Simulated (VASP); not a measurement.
**Gap of Gd2CCl2, level by level**

How does the gap of Gd2CCl2 depend on the functional? The levels: LDA, PBEsol, r2SCAN, TB-mBJ, AM05, SCAN, HSE06, B3LYP, HSE03, PBEsol + SOC and TB-mBJ + SOC. The start is a cell from a database of measured crystal structures.

Calculated with VASP 6.6.1; PBEsol, DFT+U (Gd f 6 eV), spin-polarised from a ferromagnetic start; plane waves and PAW (Gd, C, Cl), in the first sound run; inputs show where later runs differ.

**1. The structure**

Symmetry: P-3m1, No. 164, trigonal system. Conventional cell: a = 3.763 Å, b = 3.763 Å, c = 9.459 Å, α = 90.00°, β = 90.00°, γ = 120.00°. Nearest to Gd lie 3 C at 2.57 Å and 3 Cl at 2.81 Å. Nearest to C lie 6 Gd at 2.57 Å. Nearest to Cl lie 3 Gd at 2.81 Å. Farther neighbours and most contacts between anions are not listed.

**2. Magnetic order: ferromagnetic**

The properties of a magnet depend on its order, so a few collinear patterns are compared first on the cell as listed, beginning with all moments parallel. PBEsol restores the gradient expansion of exchange and is tuned for the cells of solids. A Hubbard U penalises fractional filling of the localised shell, which semilocal functionals favour.

Contents of INCAR:

```
SYSTEM = Gd2CCl2
PREC = Accurate
ENCUT = 520
EDIFF = 1E-06
NELM = 150
ISMEAR = -1
SIGMA = 0.05
LREAL = .FALSE.
ALGO = Normal
GGA = PS
NBANDS = 44
ISPIN = 2
MAGMOM = 7 7 0 0 0
LDAU = .TRUE.
LDAUTYPE = 2
LDAUL = 3 -1 -1
LDAUU = 6 0 0
LDAUJ = 0 0 0
LDAUPRINT = 1
LASPH = .TRUE.
LMAXMIX = 6
AMIX = 0.2
BMIX = 1E-04
AMIX_MAG = 0.8
BMIX_MAG = 1E-04
LORBIT = 11
LWAVE = .FALSE.
LCHARG = .FALSE.
KPAR = 8
ISIF = 2
```

Contents of POSCAR:

```
Gd2CCl2
1.0
    3.7633000000      0.0000000000      0.0000000000
   -1.8816500000      3.2591134021      0.0000000000
    0.0000000000      0.0000000000      9.4593000000
Gd C Cl
2 1 2
Direct
    0.3333333333      0.6666666667      0.3547500000
    0.6666666667      0.3333333333      0.6452500000
    0.0000000000      0.0000000000      0.5000000000
    0.3333333333      0.6666666667      0.8343000000
    0.6666666667      0.3333333333      0.1657000000
```

Contents of KPOINTS:

```
Automatic mesh
0
Gamma
7 7 3
0 0 0
```

PAW data sets: Gd, C and Cl (PBE family, release 64).

On the command line:

```console
$ mpirun -np 8 vasp_std
```

Numbers of over 12 decimals in the logs are rounded to 6 here.

The program printed:

```text
[banner, memory and clock lines left out]
running    8 mpi-ranks, on    1 nodes
 distrk:  each k-point on    1 cores,    8 groups
 distr:  one band on    1 cores,    1 groups

 POSCAR found type information on POSCAR GdC Cl
 POSCAR found :  3 types and       5 ions
|                                                                             |
|           W    W    AA    RRRRR   N    N  II  N    N   GGGG   !!!           |
|           W    W   A  A   R    R  NN   N  II  NN   N  G    G  !!!           |
|           W    W  A    A  R    R  N N  N  II  N N  N  G       !!!           |
|           W WW W  AAAAAA  RRRRR   N  N N  II  N  N N  G  GGG   !            |
|           WW  WW  A    A  R   R   N   NN  II  N   NN  G    G                |
|           W    W  A    A  R    R  N    N  II  N    N   GGGG   !!!           |
|                                                                             |
|     For optimal performance we recommend to set                             |
|       NCORE = 2 up to number-of-cores-per-socket                            |
|     NCORE specifies how many cores store one orbital (NPAR=cpu/NCORE).      |
|     This setting can greatly improve the performance of VASP for DFT.       |
|     The default, NCORE=1 might be grossly inefficient on modern             |
|     multi-core architectures or massively parallel machines. Do your        |
|     Unfortunately you need to use the default for GW and RPA                |
|     calculations (for HF NCORE is supported but not extensively tested      |
|     yet).                                                                   |
|                                                                             |

|                                                                             |
|               ----> ADVICE to this user running VASP <----                  |
|                                                                             |
|     You enforced a specific xc type in the INCAR file but a different       |
|     [... a line on the potential file left out ...]
|     I HOPE YOU KNOW WHAT YOU ARE DOING!                                     |
|                                                                             |

 LDA part: xc-table for (Slater+PW92), standard interpolation
 POSCAR, INCAR and KPOINTS ok, starting setup
 FFT: planning ... GRIDC
 FFT: planning ... GRID_SOFT
 FFT: planning ... GRID
 WAVECAR not read
 entering main loop
       N       E                     dE             d eps       ncg     rms          rms(c)
DAV:   1     0.488113768493E+03    0.48811E+03   -0.18821E+04  5364   0.593E+03
DAV:   2     0.103103655568E+03   -0.38501E+03   -0.32308E+03  5280   0.659E+02
DAV:   3    -0.174700020884E+02   -0.12057E+03   -0.11269E+03  5384   0.231E+02
DAV:   4    -0.337243580366E+02   -0.16254E+02   -0.16047E+02  6456   0.807E+01
DAV:   5    -0.367210581799E+02   -0.29967E+01   -0.29866E+01  6984   0.310E+01    0.632E+01
DAV:   6    -0.429500440115E+02   -0.62290E+01   -0.16502E+01  6288   0.117E+02    0.709E+01
DAV:   7    -0.439284839772E+02   -0.97844E+00   -0.77629E+00  6112   0.137E+01    0.602E+01
DAV:   8    -0.442968443558E+02   -0.36836E+00   -0.56698E-01  6904   0.102E+01    0.480E+01
DAV:   9    -0.443775268257E+02   -0.80682E-01   -0.42465E-01  6168   0.922E+00    0.295E+01
DAV:  10    -0.444125391193E+02   -0.35012E-01   -0.28270E-01  6768   0.301E+00    0.620E+00
DAV:  11    -0.444069753095E+02    0.55638E-02   -0.32459E-02  6360   0.136E+00    0.468E+00
DAV:  12    -0.444010641055E+02    0.59112E-02   -0.14587E-02  6568   0.637E-01    0.356E+00
DAV:  13    -0.443985914721E+02    0.24726E-02   -0.99977E-03  6120   0.433E-01    0.159E+00
DAV:  14    -0.443981425410E+02    0.44893E-03   -0.24240E-03  6512   0.436E-01    0.132E+00
DAV:  15    -0.443981066465E+02    0.35895E-04   -0.54672E-04  6600   0.127E-01    0.101E+00
DAV:  16    -0.443980414466E+02    0.65200E-04   -0.76476E-04  5712   0.115E-01    0.649E-01
DAV:  17    -0.443980165566E+02    0.24890E-04   -0.29294E-04  6264   0.105E-01    0.122E-01
DAV:  18    -0.443980099383E+02    0.66183E-05   -0.47445E-05  5328   0.368E-02    0.669E-02
DAV:  19    -0.443980095914E+02    0.34690E-06   -0.19459E-05  4776   0.233E-02    0.103E-01
DAV:  20    -0.443980088190E+02    0.77243E-06   -0.19272E-06  3360   0.129E-02
   1 F= -.44398009E+02 E0= -.44397786E+02  d E =-.446608E-03  mag=    14.0007
```

Elapsed: 44 s, on 8 MPI ranks of Intel Xeon 6975P-C (Granite Rapids), shared host; peak memory 2.9 GiB.

Lines that name or quote the potential files are left out of all logs, and their timing lines are given in words.

Parts of OUTCAR (step 2):

```text
ion  position               nearest neighbor table
   1  0.333  0.667  0.355-   3 2.57   3 2.57   3 2.57   5 2.81   5 2.81   5 2.81   2 3.50   2 3.50
                             2 3.50
   2  0.667  0.333  0.645-   3 2.57   3 2.57   3 2.57   4 2.81   4 2.81   4 2.81   1 3.50   1 3.50
                             1 3.50
   3  0.000  0.000  0.500-   1 2.57   2 2.57   2 2.57   1 2.57   2 2.57   1 2.57
   4  0.333  0.667  0.834-   2 2.81   2 2.81   2 2.81
   5  0.667  0.333  0.166-   1 2.81   1 2.81   1 2.81

  LATTYP: Found a hexagonal cell.
 ALAT       =     3.7633000000
 C/A-ratio  =     2.5135652220

 Subroutine GETGRP returns: Found 12 space group operations
 (whereof 12 operations were pure point group operations)

The static configuration has the point symmetry D_3d.

 Found     20 irreducible k-points:

   k-points           NKPTS =     20   k-points in BZ     NKDIM =     20   number of bands    NBANDS=     44

   dimension x,y,z NGX =    28 NGY =   28 NGZ =   70
   dimension x,y,z NGXF=    56 NGYF=   56 NGZF=  140

   ENCUT  =  520.0 eV  38.22 Ry    6.18 a.u.   7.00  7.00 17.59*2*pi/ulx,y,z

   NELECT =      54.0000    total number of electrons

 k-points in reciprocal lattice and weights: Automatic mesh
   0.00000000  0.00000000  0.00000000       0.007
   0.14285714 -0.00000000  0.00000000       0.041
   0.28571429 -0.00000000  0.00000000       0.041
   0.42857143 -0.00000000  0.00000000       0.041
   0.14285714  0.14285714  0.00000000       0.041
   0.28571429  0.14285714  0.00000000       0.082
   0.42857143  0.14285714  0.00000000       0.041
   0.28571429  0.28571429  0.00000000       0.041
   0.00000000  0.00000000  0.33333333       0.014
[...]
0.42857143  0.14285714  0.33333333       0.082
   0.28571429  0.28571429  0.33333333       0.082

atom =   1  type =  1  l = 3

 onsite density matrix

spin component  1

  0.9907  0.0000  0.0000 -0.0010 -0.0000 -0.0000  0.0000
  0.0000  0.9916 -0.0000 -0.0000  0.0007 -0.0000  0.0000
  0.0000 -0.0000  0.9907  0.0000 -0.0000  0.0007  0.0000
 -0.0010 -0.0000  0.0000  0.9907  0.0000  0.0000  0.0000
 -0.0000  0.0007 -0.0000  0.0000  0.9907  0.0000  0.0000
 -0.0000 -0.0000  0.0007  0.0000  0.0000  0.9916  0.0000
  0.0000  0.0000  0.0000  0.0000  0.0000  0.0000  0.9904

spin component  2

  0.0040  0.0000  0.0000 -0.0033  0.0000 -0.0000 -0.0000
  0.0000  0.0068  0.0000 -0.0000  0.0023  0.0000  0.0000
  0.0000  0.0000  0.0039  0.0000  0.0000  0.0023 -0.0000
 -0.0033 -0.0000  0.0000  0.0033 -0.0000  0.0000  0.0000
  0.0000  0.0023  0.0000 -0.0000  0.0039 -0.0000  0.0000
 -0.0000  0.0000  0.0023  0.0000 -0.0000  0.0068  0.0000
 -0.0000  0.0000 -0.0000  0.0000  0.0000  0.0000  0.0035

 occupancies and eigenvectors

  o =  0.0003  v =  0.0000  0.0000  0.0000  0.0000  0.0000  0.0000  0.0000 -0.6666  0.0000  0.0000 -0.7454  0.0000  0.0000 -0.0000      0.0000  0.0000  0.0000  0.0000  0.0000  0.0000  0.0000  0.0000  0.0000  0.0000  0.0000  0.0000  0.0000  0.0000
  o =  0.0026  v =  0.0000  0.0000  0.0000  0.0000  0.0000  0.0000  0.0000 -0.0000 -0.4861  0.0000 -0.0000  0.8739 -0.0000 -0.0000      0.0000  0.0000  0.0000  0.0000  0.0000  0.0000  0.0000  0.0000  0.0000  0.0000  0.0000  0.0000  0.0000  0.0000
  o =  0.0026  v =  0.0000  0.0000  0.0000  0.0000  0.0000  0.0000  0.0000 -0.0000  0.0000  0.8739  0.0000 -0.0000 -0.4861  0.0000      0.0000  0.0000  0.0000  0.0000  0.0000  0.0000  0.0000  0.0000  0.0000  0.0000  0.0000  0.0000  0.0000  0.0000
  o =  0.0035  v =  0.0000  0.0000  0.0000  0.0000  0.0000  0.0000  0.0000 -0.0000  0.0000  0.0000  0.0000 -0.0000 -0.0000 -1.0000      0.0000  0.0000  0.0000  0.0000  0.0000  0.0000  0.0000  0.0000  0.0000  0.0000  0.0000  0.0000  0.0000  0.0000
  o =  0.0070  v =  0.0000  0.0000  0.0000  0.0000  0.0000  0.0000  0.0000 -0.7454  0.0000 -0.0000  0.6666  0.0000 -0.0000  0.0000      0.0000  0.0000  0.0000  0.0000  0.0000  0.0000  0.0000  0.0000  0.0000  0.0000  0.0000  0.0000  0.0000  0.0000
  o =  0.0081  v =  0.0000  0.0000  0.0000  0.0000  0.0000  0.0000  0.0000 -0.0000 -0.8739  0.0000  0.0000 -0.4861  0.0000 -0.0000      0.0000  0.0000  0.0000  0.0000  0.0000  0.0000  0.0000  0.0000  0.0000  0.0000  0.0000  0.0000  0.0000  0.0000
  o =  0.0081  v =  0.0000  0.0000  0.0000  0.0000  0.0000  0.0000  0.0000 -0.0000  0.0000  0.4861  0.0000  0.0000  0.8739  0.0000      0.0000  0.0000  0.0000  0.0000  0.0000  0.0000  0.0000  0.0000  0.0000  0.0000  0.0000  0.0000  0.0000  0.0000
  o =  0.9897  v = -0.7083 -0.0000  0.0000 -0.7059  0.0000  0.0000  0.0000  0.0000  0.0000  0.0000  0.0000  0.0000  0.0000  0.0000      0.0000  0.0000  0.0000  0.0000  0.0000  0.0000  0.0000  0.0000  0.0000  0.0000  0.0000  0.0000  0.0000  0.0000
  o =  0.9903  v =  0.0000 -0.4875 -0.0000 -0.0000  0.8731  0.0000 -0.0000  0.0000  0.0000  0.0000  0.0000  0.0000  0.0000  0.0000      0.0000  0.0000  0.0000  0.0000  0.0000  0.0000  0.0000  0.0000  0.0000  0.0000  0.0000  0.0000  0.0000  0.0000
  o =  0.9903  v =  0.0000  0.0000 -0.8731 -0.0000 -0.0000  0.4875  0.0000  0.0000  0.0000  0.0000  0.0000  0.0000  0.0000  0.0000      0.0000  0.0000  0.0000  0.0000  0.0000  0.0000  0.0000  0.0000  0.0000  0.0000  0.0000  0.0000  0.0000  0.0000
  o =  0.9904  v = -0.0000  0.0000  0.0000 -0.0000 -0.0000  0.0000 -1.0000  0.0000  0.0000  0.0000  0.0000  0.0000  0.0000  0.0000      0.0000  0.0000  0.0000  0.0000  0.0000  0.0000  0.0000  0.0000  0.0000  0.0000  0.0000  0.0000  0.0000  0.0000
  o =  0.9916  v = -0.7059  0.0000 -0.0000  0.7083  0.0000 -0.0000 -0.0000  0.0000  0.0000  0.0000  0.0000  0.0000  0.0000  0.0000      0.0000  0.0000  0.0000  0.0000  0.0000  0.0000  0.0000  0.0000  0.0000  0.0000  0.0000  0.0000  0.0000  0.0000
  o =  0.9920  v = -0.0000  0.8731  0.0000  0.0000  0.4875  0.0000  0.0000  0.0000  0.0000  0.0000  0.0000  0.0000  0.0000  0.0000      0.0000  0.0000  0.0000  0.0000  0.0000  0.0000  0.0000  0.0000  0.0000  0.0000  0.0000  0.0000  0.0000  0.0000
  o =  0.9920  v = -0.0000 -0.0000  0.4875  0.0000 -0.0000  0.8731 -0.0000  0.0000  0.0000  0.0000  0.0000  0.0000  0.0000  0.0000      0.0000  0.0000  0.0000  0.0000  0.0000  0.0000  0.0000  0.0000  0.0000  0.0000  0.0000  0.0000  0.0000  0.0000

atom =   2  type =  1  l = 3

 onsite density matrix

spin component  1

  0.9907 -0.0000  0.0000 -0.0010 -0.0000 -0.0000  0.0000
 -0.0000  0.9916 -0.0000  0.0000  0.0007  0.0000  0.0000
  0.0000 -0.0000  0.9907  0.0000  0.0000  0.0007  0.0000
 -0.0010  0.0000  0.0000  0.9907  0.0000  0.0000 -0.0000
 -0.0000  0.0007  0.0000  0.0000  0.9907 -0.0000  0.0000
 -0.0000  0.0000  0.0007  0.0000 -0.0000  0.9916 -0.0000
  0.0000  0.0000  0.0000 -0.0000  0.0000 -0.0000  0.9904

spin component  2

[...]
o =  0.0070  v =  0.0000  0.0000  0.0000  0.0000  0.0000  0.0000  0.0000 -0.7454 -0.0000 -0.0000  0.6666 -0.0000 -0.0000  0.0000      0.0000  0.0000  0.0000  0.0000  0.0000  0.0000  0.0000  0.0000  0.0000  0.0000  0.0000  0.0000  0.0000  0.0000
  o =  0.0081  v =  0.0000  0.0000  0.0000  0.0000  0.0000  0.0000  0.0000 -0.0000  0.8739  0.0000  0.0000  0.4861  0.0000  0.0000      0.0000  0.0000  0.0000  0.0000  0.0000  0.0000  0.0000  0.0000  0.0000  0.0000  0.0000  0.0000  0.0000  0.0000
  o =  0.0081  v =  0.0000  0.0000  0.0000  0.0000  0.0000  0.0000  0.0000 -0.0000 -0.0000  0.4861  0.0000 -0.0000  0.8739 -0.0000      0.0000  0.0000  0.0000  0.0000  0.0000  0.0000  0.0000  0.0000  0.0000  0.0000  0.0000  0.0000  0.0000  0.0000
  o =  0.9897  v =  0.7083 -0.0000 -0.0000  0.7059  0.0000 -0.0000  0.0000  0.0000  0.0000  0.0000  0.0000  0.0000  0.0000  0.0000      0.0000  0.0000  0.0000  0.0000  0.0000  0.0000  0.0000  0.0000  0.0000  0.0000  0.0000  0.0000  0.0000  0.0000
  o =  0.9903  v = -0.0000 -0.4875  0.0000  0.0000  0.8731 -0.0000 -0.0000  0.0000  0.0000  0.0000  0.0000  0.0000  0.0000  0.0000      0.0000  0.0000  0.0000  0.0000  0.0000  0.0000  0.0000  0.0000  0.0000  0.0000  0.0000  0.0000  0.0000  0.0000
  o =  0.9903  v = -0.0000  0.0000  0.8731  0.0000 -0.0000 -0.4875  0.0000  0.0000  0.0000  0.0000  0.0000  0.0000  0.0000  0.0000      0.0000  0.0000  0.0000  0.0000  0.0000  0.0000  0.0000  0.0000  0.0000  0.0000  0.0000  0.0000  0.0000  0.0000
  o =  0.9904  v =  0.0000  0.0000 -0.0000 -0.0000 -0.0000  0.0000 -1.0000  0.0000  0.0000  0.0000  0.0000  0.0000  0.0000  0.0000      0.0000  0.0000  0.0000  0.0000  0.0000  0.0000  0.0000  0.0000  0.0000  0.0000  0.0000  0.0000  0.0000  0.0000
  o =  0.9916  v = -0.7059 -0.0000 -0.0000  0.7083 -0.0000 -0.0000 -0.0000  0.0000  0.0000  0.0000  0.0000  0.0000  0.0000  0.0000      0.0000  0.0000  0.0000  0.0000  0.0000  0.0000  0.0000  0.0000  0.0000  0.0000  0.0000  0.0000  0.0000  0.0000
  o =  0.9920  v =  0.0000  0.8731 -0.0000 -0.0000  0.4875 -0.0000  0.0000  0.0000  0.0000  0.0000  0.0000  0.0000  0.0000  0.0000      0.0000  0.0000  0.0000  0.0000  0.0000  0.0000  0.0000  0.0000  0.0000  0.0000  0.0000  0.0000  0.0000  0.0000
  o =  0.9920  v =  0.0000 -0.0000 -0.4875 -0.0000 -0.0000 -0.8731 -0.0000  0.0000  0.0000  0.0000  0.0000  0.0000  0.0000  0.0000      0.0000  0.0000  0.0000  0.0000  0.0000  0.0000  0.0000  0.0000  0.0000  0.0000  0.0000  0.0000  0.0000  0.0000

 average (electrostatic) potential at core
       1 -42.2589       2 -42.2589       3 -50.2931       4 -93.4315       5 -93.4315

 E-fermi :   2.4673

 spin component 1
 k-point     1 :       0.0000    0.0000    0.0000
  band No.  band energies     occupation
    ...
     30      -0.6014      1.00000
     31      -0.6014      1.00000
     32       1.3817      1.00000
     33       2.1276      0.99888
     34       2.1276      0.99888
     35       4.6988      0.00000
     36       4.6988      0.00000
     37       4.9624      0.00000
     38       5.9051      0.00000
     39       6.0113      0.00000
    ...

 k-point     2 :       0.1429   -0.0000    0.0000
  band No.  band energies     occupation
    ...
     30      -0.6886      1.00000
     31      -0.6711      1.00000
     32       1.3669      1.00000
     33       1.6655      1.00000
     34       2.0724      0.99963
     35       4.1405      0.00000
     36       5.0891      0.00000
     37       5.1381      0.00000
     38       6.3254      0.00000
     39       6.3865      0.00000
    ...

 k-point     3 :       0.2857   -0.0000    0.0000
  band No.  band energies     occupation
    ...
     30      -0.8603      1.00000
     31      -0.7274      1.00000
     32       1.2288      1.00000
     33       1.4645      1.00000
     34       2.0676      0.99966
     35       3.2888      0.00000
     36       5.7576      0.00000
     37       6.0660      0.00000
     38       6.2807      0.00000
     39       6.5884      0.00000
    ...

 k-point     4 :       0.4286   -0.0000    0.0000
  band No.  band energies     occupation
    ...
     30      -1.0166      1.00000
     31      -0.7900      1.00000
     32       0.9708      1.00000
     33       1.8067      1.00000
     34       2.1196      0.99905
     35       2.7087      0.00793
     36       6.1176      0.00000
     37       6.8774      0.00000
     38       7.1642      0.00000
     39       7.5544      0.00000
    ...

 k-point     5 :       0.1429    0.1429    0.0000
  band No.  band energies     occupation
    ...
     30      -0.7706      1.00000
     31      -0.7427      1.00000
     32       1.3425      1.00000
     33       1.4044      1.00000
     34       1.8699      0.99999
     35       4.1039      0.00000
     36       4.6041      0.00000
     37       6.1121      0.00000
     38       6.4115      0.00000
     39       6.7603      0.00000
    ...

 k-point     6 :       0.2857    0.1429    0.0000
  band No.  band energies     occupation
    ...
     30      -1.0347      1.00000
     31      -0.9328      1.00000
     32       1.0832      1.00000
     33       1.6351      1.00000
     34       1.7357      1.00000
     35       3.6724      0.00000
     36       5.2500      0.00000
     37       6.4828      0.00000
     38       6.7569      0.00000
     39       7.4584      0.00000
    ...

  Total       -1.6279547     -1.6279547     -1.8633598      0.0000000      0.0000000      0.0000000
  in kB      -22.4815151    -22.4815151    -25.7323815      0.0000000      0.0000000      0.0000000
  external PRESSURE =     -23.5651372 kB  Pullay stress =       0.0000000 kB

  energy-cutoff  :      520.00
  volume of cell :      116.02
      direct lattice vectors                 reciprocal lattice vectors
     3.763300000  0.000000000  0.000000000     0.265724231  0.153415957  0.000000000
    -1.881650000  3.259113402  0.000000000     0.000000000  0.306831913  0.000000000
     0.000000000  0.000000000  9.459300000     0.000000000  0.000000000  0.105716068

 POSITION                                       TOTAL-FORCE (eV/Angst)
 -----------------------------------------------------------------------------------
     -0.00000      2.17274      3.35569         0.000000     -0.000000     -0.157791
      1.88165      1.08637      6.10361        -0.000000      0.000000      0.157791
      0.00000      0.00000      4.72965         0.000000      0.000000      0.000000
     -0.00000      2.17274      7.89189        -0.000000      0.000000     -0.395883
      1.88165      1.08637      1.56741         0.000000     -0.000000      0.395883
 -----------------------------------------------------------------------------------
    total drift:                                0.000000     -0.000000      0.000000

  FREE ENERGIE OF THE ION-ELECTRON SYSTEM (eV)
  ---------------------------------------------------
  free  energy   TOTEN  =       -44.3980088190 eV

  energy  without entropy=      -44.3975622111  energy(sigma->0) =      -44.39778552

 total charge
# of ion       s       p       d       f       tot
--------------------------------------------------
    1        2.033   5.626   0.525   6.962  15.146
    2        2.033   5.626   0.525   6.962  15.146
    3        0.862   1.394   0.000   0.000   2.256
    4        1.589   3.519   0.000   0.000   5.108
    5        1.589   3.519   0.000   0.000   5.108
--------------------------------------------------
tot          8.107  19.683   1.050  13.924  42.764

 magnetization (x)
# of ion       s       p       d       f       tot
--------------------------------------------------
    1       -0.004  -0.077   0.058   6.899   6.876
    2       -0.004  -0.077   0.058   6.899   6.876
    3       -0.014  -0.090   0.000   0.000  -0.104
    4       -0.001  -0.023   0.000   0.000  -0.024
    5       -0.001  -0.023   0.000   0.000  -0.024
--------------------------------------------------
tot         -0.025  -0.290   0.117  13.799  13.600

[... 6 further parts left out ...]
```

The gap is read on the k-mesh alone, so it is an upper bound where the band edges lie off the mesh. The PAW data sets were made with PBE, which is usual practice but a small mismatch for other functionals. At this level the cell is under a tension of 2.4 GPa, so at these settings it is away from equilibrium.

Numbers from this step:

- SCF cycles: 20
- electrons: 54
- bands: 44
- irreducible k-points: 20
- symmetry operations: 12
- free energy (TOTEN): -44.40 eV
- energy at zero smearing: -44.40 eV
- Fermi energy: 2.467 eV
- pressure: -2.357 GPa
- moment of the cell, from the last line of the log: 14.00 μB
- metallic: no
- valence top at k: 0.4286, 0, 0.3333
- conduction bottom at k: 0.4286, 0, 0
- least direct gap at k: 0.4286, 0, 0
- gap on the k-mesh: 0.5479 eV
- least direct gap on the k-mesh: 0.5589 eV

[end of part 1 of 11]

[Lines on the potential files, build, host, timing and source positions are cut from VASP's logs without a mark.]

[Logs are printed without paths, hosts, clocks, repeated set-up lines and the standing remarks that a program may print on its own settings, such as how far it seeks lower states.]

[Hosts, paths, dates, database ids (printed as entryN), source tags and the programs' standing remarks are cut or masked in the printed files.]

[A measured line is paired with the nearest computed mode of its activity, which favours agreement.]

[In band tables of VASP the shares of atoms and orbitals are scaled to a sum of 1 inside the atoms' spheres.]
